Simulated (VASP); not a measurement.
# Cr3As (Fm-3m) in VASP: further runs, part 2 of 2

VASP 6.6.1. Earlier steps stand in the parts before.

### 3 Single point, PBEsol, collinear spin, ferromagnetic start (11.55 Å³/atom)

This run uses another cell than the first one, of 11.55 Å³/atom.

Input file INCAR:

```
PREC     = Accurate       # precision mode
ENCUT    = 500            # plane-wave cutoff, eV
EDIFF    = 1E-6           # SCF threshold, eV
ISMEAR   = -1             # smearing method
SIGMA    = 0.05           # smearing width, eV
LREAL    = F              # projectors in reciprocal space
LASPH    = T              # aspherical terms in the spheres
NELM     = 200            # most SCF steps
ALGO     = Normal         # electronic algorithm
ISIF     = 2              # what is computed and relaxed
LWAVE    = F              # write WAVECAR
LCHARG   = F              # write CHGCAR
ISPIN    = 2              # spin polarisation
MAGMOM   = 0 3 3 3        # initial moments
LORBIT   = 11             # projections on sites
LMAXMIX  = 4              # l up to which the mixer works
GGA      = PS             # functional
NBANDS   = 32             # bands
GGA_COMPAT= F
```

Input file KPOINTS:

```
Automatic mesh
0
Gamma
  8 8 8
```

Input file POSCAR:

```
Cr3As
1.0
    0.0000000000      2.8482579192      2.8482579192
    2.8482579192      0.0000000000      2.8482579192
    2.8482579192      2.8482579192      0.0000000000
As Cr
1 3
Direct
    0.0000000000      0.0000000000      0.0000000000
    0.5000000000      0.5000000000      0.5000000000
    0.7500000000      0.7500000000      0.7500000000
    0.2500000000      0.2500000000      0.2500000000
```

Potentials or basis: VASP PAW PBE potentials, release 64 (As, Cr_pv).

Launch:

```sh
> cat potpaw_PBE.64/As/POTCAR potpaw_PBE.64/Cr_pv/POTCAR > POTCAR
> mpirun -np 1 vasp_std > vasp.out
```

OUTCAR:

```text
PREC = Accurate
   ENCUT = 500
   EDIFF = 1E-6
   ISMEAR = -1
   LREAL = F
   LASPH = T
   NELM = 200
   ISIF = 2
   ISPIN = 2
   LORBIT = 11
   GGA = PS

 ion  position               nearest neighbor table
   1  0.000  0.000  0.000-   3 2.47   3 2.47   3 2.47   3 2.47   4 2.47   4 2.47   4 2.47   4 2.47
                             2 2.85   2 2.85   2 2.85   2 2.85   2 2.85   2 2.85
   2  0.500  0.500  0.500-   4 2.47   4 2.47   4 2.47   3 2.47   4 2.47   3 2.47   3 2.47   3 2.47
                             1 2.85   1 2.85   1 2.85   1 2.85   1 2.85   1 2.85
   3  0.750  0.750  0.750-   2 2.47   2 2.47   2 2.47   1 2.47   2 2.47   1 2.47   1 2.47   1 2.47
                             4 2.85   4 2.85   4 2.85   4 2.85   4 2.85   4 2.85
   4  0.250  0.250  0.250-   1 2.47   1 2.47   1 2.47   1 2.47   2 2.47   2 2.47   2 2.47   2 2.47
                             3 2.85   3 2.85   3 2.85   3 2.85   3 2.85   3 2.85

  LATTYP: Found a face centered cubic cell.
 ALAT       =     5.6965158384

  Lattice vectors:

 A1 = (   0.0000000000,   2.8482579192,   2.8482579192)
 A2 = (   2.8482579192,   0.0000000000,   2.8482579192)
 A3 = (   2.8482579192,   2.8482579192,   0.0000000000)

Analysis of symmetry for initial positions (statically):
=====================================================================
 Subroutine PRICEL returns:
 Original cell was already a primitive cell.

 Routine SETGRP: Setting up the symmetry group for a
 face centered cubic supercell.

 Subroutine GETGRP returns: Found 48 space group operations
 (whereof 48 operations were pure point group operations)
 out of a pool of 48 trial point group operations.

The static configuration has the point symmetry O_h .

Analysis of symmetry for dynamics (positions and initial velocities):
=====================================================================
 Subroutine PRICEL returns:
 Original cell was already a primitive cell.

 Routine SETGRP: Setting up the symmetry group for a
 face centered cubic supercell.

 Subroutine GETGRP returns: Found 48 space group operations
 (whereof 48 operations were pure point group operations)
 out of a pool of 48 trial point group operations.

The dynamic configuration has the point symmetry O_h .

[... 168 lines left out ...]
 fundamental gap:      0.0176601761
 Fermi energy:        11.5953027761

 spin component 1

 k-point     1 :       0.0000    0.0000    0.0000
  band No.  band energies     occupation
      1     -31.4324      1.00000
      2     -31.4324      1.00000
      3     -31.4324      1.00000
      4     -31.3934      1.00000
      5     -31.3934      1.00000
      6     -31.3934      1.00000
[... 829 lines left out ...]
     31      18.9952      0.00000
     32      18.9966      0.00000

 [... further k-points ...]

 spin component 2

 k-point     1 :       0.0000    0.0000    0.0000
  band No.  band energies     occupation
      1     -31.9927      1.00000
      2     -31.9927      1.00000
      3     -31.9927      1.00000
      4     -30.7996      1.00000
      5     -30.7996      1.00000
      6     -30.7996      1.00000
[... 829 lines left out ...]
     31      18.3982      0.00000
     32      19.5723      0.00000

 [... further k-points ...]

------------------------ aborting loop because EDIFF is reached ----------------------------------------

  FORCE on cell =-STRESS in cart. coord.  units (eV):
  Direction    XX          YY          ZZ          XY          YZ          ZX
  --------------------------------------------------------------------------------------
  -------------------------------------------------------------------------------------
  Total        1.0874496      1.0874496      1.0874496      0.0000000      0.0000000      0.0000000
  in kB       37.7009044     37.7009044     37.7009044      0.0000000      0.0000000      0.0000000
  external PRESSURE =      37.7009044 kB  Pullay stress =       0.0000000 kB

 VOLUME and BASIS-vectors are now :
 -----------------------------------------------------------------------------
  energy-cutoff  :      500.00
  volume of cell :       46.21
      direct lattice vectors                 reciprocal lattice vectors
     0.000000000  2.848257919  2.848257919    -0.175545900  0.175545900  0.175545900
     2.848257919  0.000000000  2.848257919     0.175545900 -0.175545900  0.175545900
     2.848257919  2.848257919  0.000000000     0.175545900  0.175545900 -0.175545900

 POSITION                                       TOTAL-FORCE (eV/Angst)
 -----------------------------------------------------------------------------------
      0.00000      0.00000      0.00000        -0.000000      0.000000      0.000000
      2.84826      2.84826      2.84826        -0.000000      0.000000      0.000000
      4.27239      4.27239      4.27239         0.000000      0.000000     -0.000000
      1.42413      1.42413      1.42413        -0.000000     -0.000000     -0.000000
 -----------------------------------------------------------------------------------
    total drift:                                0.000000     -0.000000      0.000000

  FREE ENERGIE OF THE ION-ELECTRON SYSTEM (eV)
  ---------------------------------------------------
  free  energy   TOTEN  =       -35.5467997097 eV

  energy  without entropy=      -35.5057144765  energy(sigma->0) =      -35.52625709

 total charge

# of ion       s       p       d       tot
------------------------------------------
    1        1.159   1.574   0.171   2.905
    2        0.397   6.368   4.313  11.077
    3        0.329   6.373   4.458  11.160
    4        0.329   6.373   4.458  11.160
--------------------------------------------------
tot          2.213  20.688  13.400  36.301

 magnetization (x)

# of ion       s       p       d       tot
------------------------------------------
    1       -0.019  -0.008   0.008  -0.019
    2       -0.015  -0.003  -1.053  -1.071
    3        0.002   0.011   0.644   0.657
    4        0.002   0.011   0.644   0.657
--------------------------------------------------
tot         -0.030   0.011   0.244   0.225
```

OSZICAR:

```text
N       E                     dE             d eps       ncg     rms          rms(c)
DAV:   1     0.468272323723E+03    0.46827E+03   -0.22450E+04  3728   0.151E+03
DAV:   2    -0.143438337511E+02   -0.48262E+03   -0.46344E+03  3728   0.460E+02
DAV:   3    -0.361319950405E+02   -0.21788E+02   -0.21184E+02  4384   0.112E+02
[... 15 lines left out ...]
DAV:  19    -0.355467251778E+02   -0.71916E-04   -0.14556E-04  5040   0.754E-02    0.693E-02
DAV:  20    -0.355467875584E+02   -0.62381E-04   -0.16702E-04  4568   0.879E-02    0.235E-02
DAV:  21    -0.355467972308E+02   -0.96725E-05   -0.44412E-05  4456   0.326E-02    0.124E-02
DAV:  22    -0.355467995077E+02   -0.22769E-05   -0.26451E-05  4072   0.298E-02    0.472E-03
DAV:  23    -0.355467997097E+02   -0.20204E-06   -0.23803E-06  3400   0.987E-03
   1 F= -.35546800E+02 E0= -.35526257E+02  d E =-.410852E-01  mag=     0.2336
```

Run time: 2.3 min. Hardware: 1 thread of Intel Xeon 8259CL, shared host; peak memory 0.22 GiB.

Results:

```
Free energy                                           : -35.5468 eV
Pressure                                              : 3.8 GPa
Net moment                                            : 0.23 μB per cell
Site moments                                          : As -0.02; Cr -1.07, +0.66 (each value once) μB
Valence electrons inside the program's atomic spheres : As 2.90; Cr 11.08, 11.16 (each value once)
```

Caveat: the cell stands under pressure; the PAW data sets were made with another functional, which shifts forces and pressure a little.

### 4 Single point, PBEsol, collinear spin, ferromagnetic start (11.79 Å³/atom)

This run uses another cell than the first one, of 11.79 Å³/atom.

Input file INCAR:

```
PREC = Accurate
ENCUT = 500
EDIFF = 1E-6
ISMEAR = -1
SIGMA = 0.05
LREAL = False
LASPH = True
NELM = 200
ALGO = Normal
ISIF = 2
LWAVE = False
LCHARG = False
ISPIN = 2
MAGMOM = 0 3 3 3
LORBIT = 11
LMAXMIX = 4
GGA = PS
NBANDS = 32
GGA_COMPAT = False
```

Input file KPOINTS:

```
regular mesh
0
Gamma
  8 8 8
```

Input file POSCAR:

```
Cr3As
1.0
    0.0000000000      2.8679016980      2.8679016980
    2.8679016980      0.0000000000      2.8679016980
    2.8679016980      2.8679016980      0.0000000000
As Cr
1 3
Direct
    0.0000000000      0.0000000000      0.0000000000
    0.5000000000      0.5000000000      0.5000000000
    0.7500000000      0.7500000000      0.7500000000
    0.2500000000      0.2500000000      0.2500000000
```

Launch:

```sh
> cat potpaw_PBE.64/As/POTCAR potpaw_PBE.64/Cr_pv/POTCAR > POTCAR
> mpirun -np 1 vasp_std > vasp.out
```

Wall time 2.1 min (1 thread of Intel Xeon 8259CL, shared host); peak memory 0.22 GiB.

Results (log left out):

* Free energy: -35.5571 eV
* Pressure: -0.5 GPa
* Net moment: 0.34 μB per cell
* Site moments: As -0.03; Cr -1.23, +0.79 (each value once) μB
* Valence electrons inside the program's atomic spheres: As 2.88; Cr 11.04, 11.11 (each value once)

Levels at points of the mesh, in eV from the Fermi level:
Spin up:
```tsv
k point	band 19	band 20	band 21	band 22	band 23	band 24
(0.00, 0.00, 0.00)	0.54	0.54	0.54	0.55	1.41	1.41
(0.50, 0.00, 0.00)	-0.88	-0.86	-0.86	1.04	1.04	1.39
(0.50, 0.50, 0.00)	-0.54	-0.54	-0.14	0.39	0.89	1.14
```
Spin down:
| k point | band 19 | band 20 | band 21 | band 22 | band 23 | band 24 |
| --- | --- | --- | --- | --- | --- | --- |
| (0.00, 0.00, 0.00) | 0.45 | 0.86 | 0.86 | 1.24 | 1.24 | 1.24 |
| (0.50, 0.00, 0.00) | -0.37 | -0.22 | -0.22 | 0.42 | 0.42 | 1.16 |
| (0.50, 0.50, 0.00) | -1.37 | -0.39 | 0.07 | 0.07 | 0.95 | 1.23 |

Caveat: the PAW data sets were made with another functional, which shifts forces and pressure a little.

### 5 Single point, PBEsol, collinear spin, ferromagnetic start (12.28 Å³/atom)

This run uses another cell than the first one, of 12.28 Å³/atom.

Input file INCAR:

```
SYSTEM = Cr3As
PREC     = Accurate       ! precision mode
ENCUT    = 500            ! plane-wave cutoff, eV
EDIFF    = 1E-6           ! SCF threshold, eV
ISMEAR   = -1             ! smearing method
SIGMA    = 0.05           ! smearing width, eV
LREAL    = .False.        ! projectors in reciprocal space
LASPH    = .True.         ! aspherical terms in the spheres
NELM     = 200            ! most SCF steps
ALGO     = Normal         ! electronic algorithm
ISIF     = 2              ! what is computed and relaxed
LWAVE    = .False.        ! write WAVECAR
LCHARG   = .False.        ! write CHGCAR
ISPIN    = 2              ! spin polarisation
MAGMOM   = 0 3 3 3        ! initial moments
LORBIT   = 11             ! projections on sites
LMAXMIX  = 4              ! l up to which the mixer works
GGA      = PS             ! functional
NBANDS   = 32             ! bands
GGA_COMPAT= .False.
```

Input file KPOINTS:

```
regular mesh
0
Gamma
  8 8 8
  0 0 0
```

Input file POSCAR:

```
Cr3As
1.0
    0.0000000000      2.9064016169      2.9064016169
    2.9064016169      0.0000000000      2.9064016169
    2.9064016169      2.9064016169      0.0000000000
As Cr
1 3
Direct
    0.0000000000      0.0000000000      0.0000000000
    0.5000000000      0.5000000000      0.5000000000
    0.7500000000      0.7500000000      0.7500000000
    0.2500000000      0.2500000000      0.2500000000
```

Launch:

```sh
> cat potpaw_PBE.64/As/POTCAR potpaw_PBE.64/Cr_pv/POTCAR > POTCAR
> mpirun -np 1 vasp_std > vasp.out
```

Wall time 2.5 min (1 thread of Intel Xeon 8259CL, shared host); peak memory 0.23 GiB.

The run converged. Its results:

| Property | Result |
| --- | --- |
| Free energy | -35.5177 eV |
| Pressure | -6.1 GPa |
| Net moment | 0.85 μB per cell |
| Site moments | As -0.04; Cr -1.64, +1.24 (each value once) μB |
| Valence electrons inside the program's atomic spheres | As 2.84; Cr 10.97, 11.03 (each value once) |

Levels at points of the mesh, in eV from the Fermi level:
Spin up:
| k point | band 19 | band 20 | band 21 | band 22 | band 23 | band 24 |
| --- | --- | --- | --- | --- | --- | --- |
| (0.00, 0.00, 0.00) | 0.21 | 0.32 | 0.32 | 0.32 | 1.16 | 1.16 |
| (0.50, 0.00, 0.00) | -1.05 | -1.01 | -1.01 | 0.99 | 0.99 | 1.41 |
| (0.50, 0.50, 0.00) | -0.73 | -0.73 | 0.12 | 0.16 | 1.08 | 1.10 |
Spin down:
```
           k point  band 17  band 18  band 19  band 20  band 21  band 22  band 23  band 24
(0.00, 0.00, 0.00)    -2.05    -2.05     0.09     0.81     0.81     1.42     1.42     1.42
(0.50, 0.00, 0.00)    -1.26    -1.26    -0.27     0.00     0.00     0.32     0.32     1.19
(0.50, 0.50, 0.00)    -1.96    -1.41    -1.40    -0.53     0.25     0.25     0.94     1.44
```

Caveat: the cell stands under tension; the PAW data sets were made with another functional, which shifts forces and pressure a little.

### 6 Single point, PBEsol, collinear spin, ferromagnetic start (12.52 Å³/atom)

This run uses another cell than the first one, of 12.52 Å³/atom.

Input file INCAR:

```
PREC = Accurate
ENCUT = 500
EDIFF = 1E-6
ISMEAR = -1
SIGMA = 0.05
LREAL = False
LASPH = True
NELM = 200
ALGO = Normal
ISIF = 2
LWAVE = False
LCHARG = False
ISPIN = 2
MAGMOM = 0 3 3 3
LORBIT = 11
LMAXMIX = 4
GGA = PS
NBANDS = 32
GGA_COMPAT = False
```

Input file KPOINTS:

```
Automatic mesh
0
Gamma
  8 8 8
```

Input file POSCAR:

```
Cr3As
1.0
    0.0000000000      2.9252748835      2.9252748835
    2.9252748835      0.0000000000      2.9252748835
    2.9252748835      2.9252748835      0.0000000000
As Cr
1 3
Direct
    0.0000000000      0.0000000000      0.0000000000
    0.5000000000      0.5000000000      0.5000000000
    0.7500000000      0.7500000000      0.7500000000
    0.2500000000      0.2500000000      0.2500000000
```

Potentials or basis: VASP PAW PBE potentials, release 64 (As, Cr_pv).

Launch:

```sh
> cat potpaw_PBE.64/As/POTCAR potpaw_PBE.64/Cr_pv/POTCAR > POTCAR
> mpirun -np 1 vasp_std > vasp.out
```

Wall time 2.5 min (1 thread of Intel Xeon 8259CL, shared host); peak memory 0.23 GiB.

The run converged. Its results:

- Free energy: -35.4733 eV
- Pressure: -8.9 GPa
- Net moment: 0.92 μB per cell
- Site moments: As -0.05; Cr -1.77, +1.35 (each value once) μB
- Valence electrons inside the program's atomic spheres: As 2.82; Cr 10.94, 10.98 (each value once)

Levels at points of the mesh, in eV from the Fermi level:
Spin up:
| k point | band 18 | band 19 | band 20 | band 21 | band 22 | band 23 | band 24 | band 25 |
| --- | --- | --- | --- | --- | --- | --- | --- | --- |
| (0.00, 0.00, 0.00) | -1.35 | 0.05 | 0.26 | 0.26 | 0.26 | 1.06 | 1.06 | 1.77 |
| (0.50, 0.00, 0.00) | -1.88 | -1.09 | -1.04 | -1.04 | 0.95 | 0.95 | 1.42 | 1.61 |
| (0.50, 0.50, 0.00) | -1.90 | -0.78 | -0.78 | 0.04 | 0.26 | 1.00 | 1.11 | 1.14 |
Spin down:
```tsv
k point	band 18	band 19	band 20	band 21	band 22	band 23
(0.00, 0.00, 0.00)	-2.04	-0.07	0.78	0.78	1.45	1.45
(0.50, 0.00, 0.00)	-1.22	-0.26	0.05	0.05	0.28	0.28
(0.50, 0.50, 0.00)	-1.41	-1.33	-0.59	0.28	0.28	0.91
```

Caveat: the cell stands under tension; the PAW data sets were made with another functional, which shifts forces and pressure a little.

### 7 Single point, PBEsol, collinear spin, ferromagnetic start (12.76 Å³/atom)

This run uses another cell than the first one, of 12.76 Å³/atom.

Input file INCAR:

```
  ALGO = Normal
  EDIFF = 1E-6
  ENCUT = 500
  GGA = PS
  GGA_COMPAT = F
  ISIF = 2
  ISMEAR = -1
  ISPIN = 2
  LASPH = T
  LCHARG = F
  LMAXMIX = 4
  LORBIT = 11
  LREAL = F
  LWAVE = F
  MAGMOM = 0 3 3 3
  NBANDS = 32
  NELM = 200
  PREC = Accurate
  SIGMA = 0.05
```

Input file KPOINTS:

```
k-points
0
Gamma
  8 8 8
```

Input file POSCAR:

```
Cr3As
1.0
    0.0000000000      2.9439077099      2.9439077099
    2.9439077099      0.0000000000      2.9439077099
    2.9439077099      2.9439077099      0.0000000000
As Cr
1 3
Direct
    0.0000000000      0.0000000000      0.0000000000
    0.5000000000      0.5000000000      0.5000000000
    0.7500000000      0.7500000000      0.7500000000
    0.2500000000      0.2500000000      0.2500000000
```

Launch:

```sh
> cat potpaw_PBE.64/As/POTCAR potpaw_PBE.64/Cr_pv/POTCAR > POTCAR
> mpirun -np 1 vasp_std > vasp.out
```

It took 2 min on 1 thread of Intel Xeon 8259CL, shared host; peak memory 0.23 GiB.

Results (log left out):

* Free energy: -35.4132 eV
* Pressure: -11.4 GPa
* Band gap on the k mesh: zero (filled and empty bands overlap)
* Net moment: 0.96 μB per cell
* Site moments: As -0.05; Cr -1.88, +1.43 (each value once) μB
* Valence electrons inside the program's atomic spheres: As 2.81; Cr 10.90, 10.95 (each value once)

Levels at points of the mesh, in eV from the Fermi level:
Spin up:
```csv
k point,band 19,band 20,band 21,band 22,band 23,band 24
"(0.00, 0.00, 0.00)",-0.10,0.21,0.21,0.21,0.97,0.97
"(0.50, 0.00, 0.00)",-1.13,-1.07,-1.07,0.92,0.92,1.42
"(0.50, 0.50, 0.00)",-0.82,-0.82,-0.03,0.36,0.92,1.09
```
Spin down:
```
           k point  band 17  band 18  band 19  band 20  band 21  band 22  band 23  band 24
(0.00, 0.00, 0.00)    -2.03    -2.03    -0.23     0.74     0.74     1.45     1.45     1.45
(0.50, 0.00, 0.00)    -1.18    -1.18    -0.26     0.09     0.09     0.23     0.23     1.14
(0.50, 0.50, 0.00)    -1.90    -1.41    -1.26    -0.63     0.30     0.30     0.89     1.48
```

Caveat: the cell stands under tension; the PAW data sets were made with another functional, which shifts forces and pressure a little.

### 8 Summary

| cell | gap on the mesh (eV) | pressure (GPa) | moment (μB) |
| --- | --- | --- | --- |
| a = 4.000 Å, angles 60.0°, 4 atoms | none | 8.2 | 0.25 |
| a = 4.028 Å, angles 60.0°, 4 atoms | none | 3.8 | 0.23 |
| a = 4.056 Å, angles 60.0°, 4 atoms | none | -0.5 | 0.34 |
| a = 4.110 Å, angles 60.0°, 4 atoms | none | -6.1 | 0.85 |
| a = 4.137 Å, angles 60.0°, 4 atoms | none | -8.9 | 0.92 |
| a = 4.163 Å, angles 60.0°, 4 atoms | none | -11.4 | 0.96 |

Alike in all rows: task single point; level PBEsol; potentials or basis VASP PAW PBE potentials, release 64 (As, Cr_pv); spin collinear, ferromagnetic start; k mesh 8 × 8 × 8; cutoff (eV) 500; smearing fermi-dirac 0.05 eV.

Caveats: the PAW data sets were made with another functional, which shifts forces and pressure a little; the cell stands under tension (at least some runs); the cell stands under pressure (at least some runs).

Absolute energies hang on the potentials; compare differences alone.
